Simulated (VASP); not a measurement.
# Fe: magnetic orders

Wanted: the lowest of several collinear orders of Fe. The start is a cell from a database of measured crystal structures.

Calculated with VASP 6.6.1; PBE, spin-polarised, from parallel moments; plane waves and PAW (Fe), in the first sound run; inputs show where later runs differ.

The database entry behind the starting cell differs from later determinations by our own check (an axis about 0.7 % long against later determinations), so it need not match the best structure at ambient conditions.

### Step 1. Set-up

It takes space group Im-3m (No. 229, cubic). The conventional cell has a = 2.886 Å, b = 2.886 Å, c = 2.886 Å, α = 90.00°, β = 90.00°, γ = 90.00°. Fe has 8 Fe at 2.50 Å nearest.

### Step 2. Magnetic order, 1 atoms, start order ferro

Each run starts from other signs of the moments at the same geometry and cutoff; gentle mixing helps it keep them. Any wave vector in a name is a fraction of the reciprocal vectors of the first cell as typed.

INCAR reads:

```
SYSTEM = Fe
PREC = Accurate
ENCUT = 350
EDIFF = 1E-06
NELM = 150
ISMEAR = -1
SIGMA = 0.15
LREAL = .FALSE.
ALGO = Normal
GGA = PE
ISPIN = 2
MAGMOM = 2.8
LMAXMIX = 4
LORBIT = 11
LWAVE = .FALSE.
LCHARG = .TRUE.
KPAR = 4
AMIX = 0.2
BMIX = 1E-04
AMIX_MAG = 0.8
BMIX_MAG = 1E-04
```

POSCAR reads:

```
Fe
1.0
   -1.4430000000      1.4430000000      1.4430000000
    1.4430000000     -1.4430000000      1.4430000000
    1.4430000000      1.4430000000     -1.4430000000
Fe
1
Direct
    0.0000000000      0.0000000000      0.0000000000
```

KPOINTS reads:

```
Automatic mesh
0
Gamma
22 22 22
0 0 0
```

PAW data sets: Fe (PBE family, release 64).

Run with:

```console
> mpirun -np 4 vasp_std
```

Then come: magnetic order, 2 atoms, start order antiferro q=(1/2,1/2,1/2); magnetic order, 2 atoms, start order antiferro q=(0,0,1/2); summary.

**Question.** What will these runs give for the mean moment in the lowest run?

The lowest run started as ferro and holds 2.32 μB on average over the atoms that were given a moment; the next state, from antiferro q=(0,0,1/2), lies 226.0 meV a magnetic atom higher. It ends with the signs + and a net moment of 2.32 μB a cell: all moments parallel. The cell was not relaxed for each state; their pressures run from -11.0 to -8.6 GPa, which can move the order.

- lowest order: fm
- mean moment in the lowest run: 2.32 μB

Only these collinear orders were tried, and their comparison leaves spin-orbit coupling out.

Measured cost of this study's runs, whether or not they are used above (VASP, SCF, PBE, spin-polarised, Fe, cutoff 350 eV), all on 4 MPI ranks of Intel Xeon 6975P-C (Granite Rapids), shared host:

| atoms | k-mesh | wall time |
| --- | --- | --- |
| 1 | 22×22×22 | 6 s |
| 2 | 11×22×22 | 11 s |
| 2 | 22×22×11 | 38 s |

[Lines on the potential files, build, host, timing and source positions are cut from VASP's logs without a mark.]

[Logs are printed without paths, hosts, clocks, repeated set-up lines and the standing remarks that a program may print on its own settings, such as how far it seeks lower states.]

[Hosts, paths, dates, database ids (printed as entryN), source tags and the programs' standing remarks are cut or masked in the printed files.]

[Runs that stopped without an error message from VASP are left out.]

[In band tables of VASP the shares of atoms and orbitals are scaled to a sum of 1 inside the atoms' spheres.]
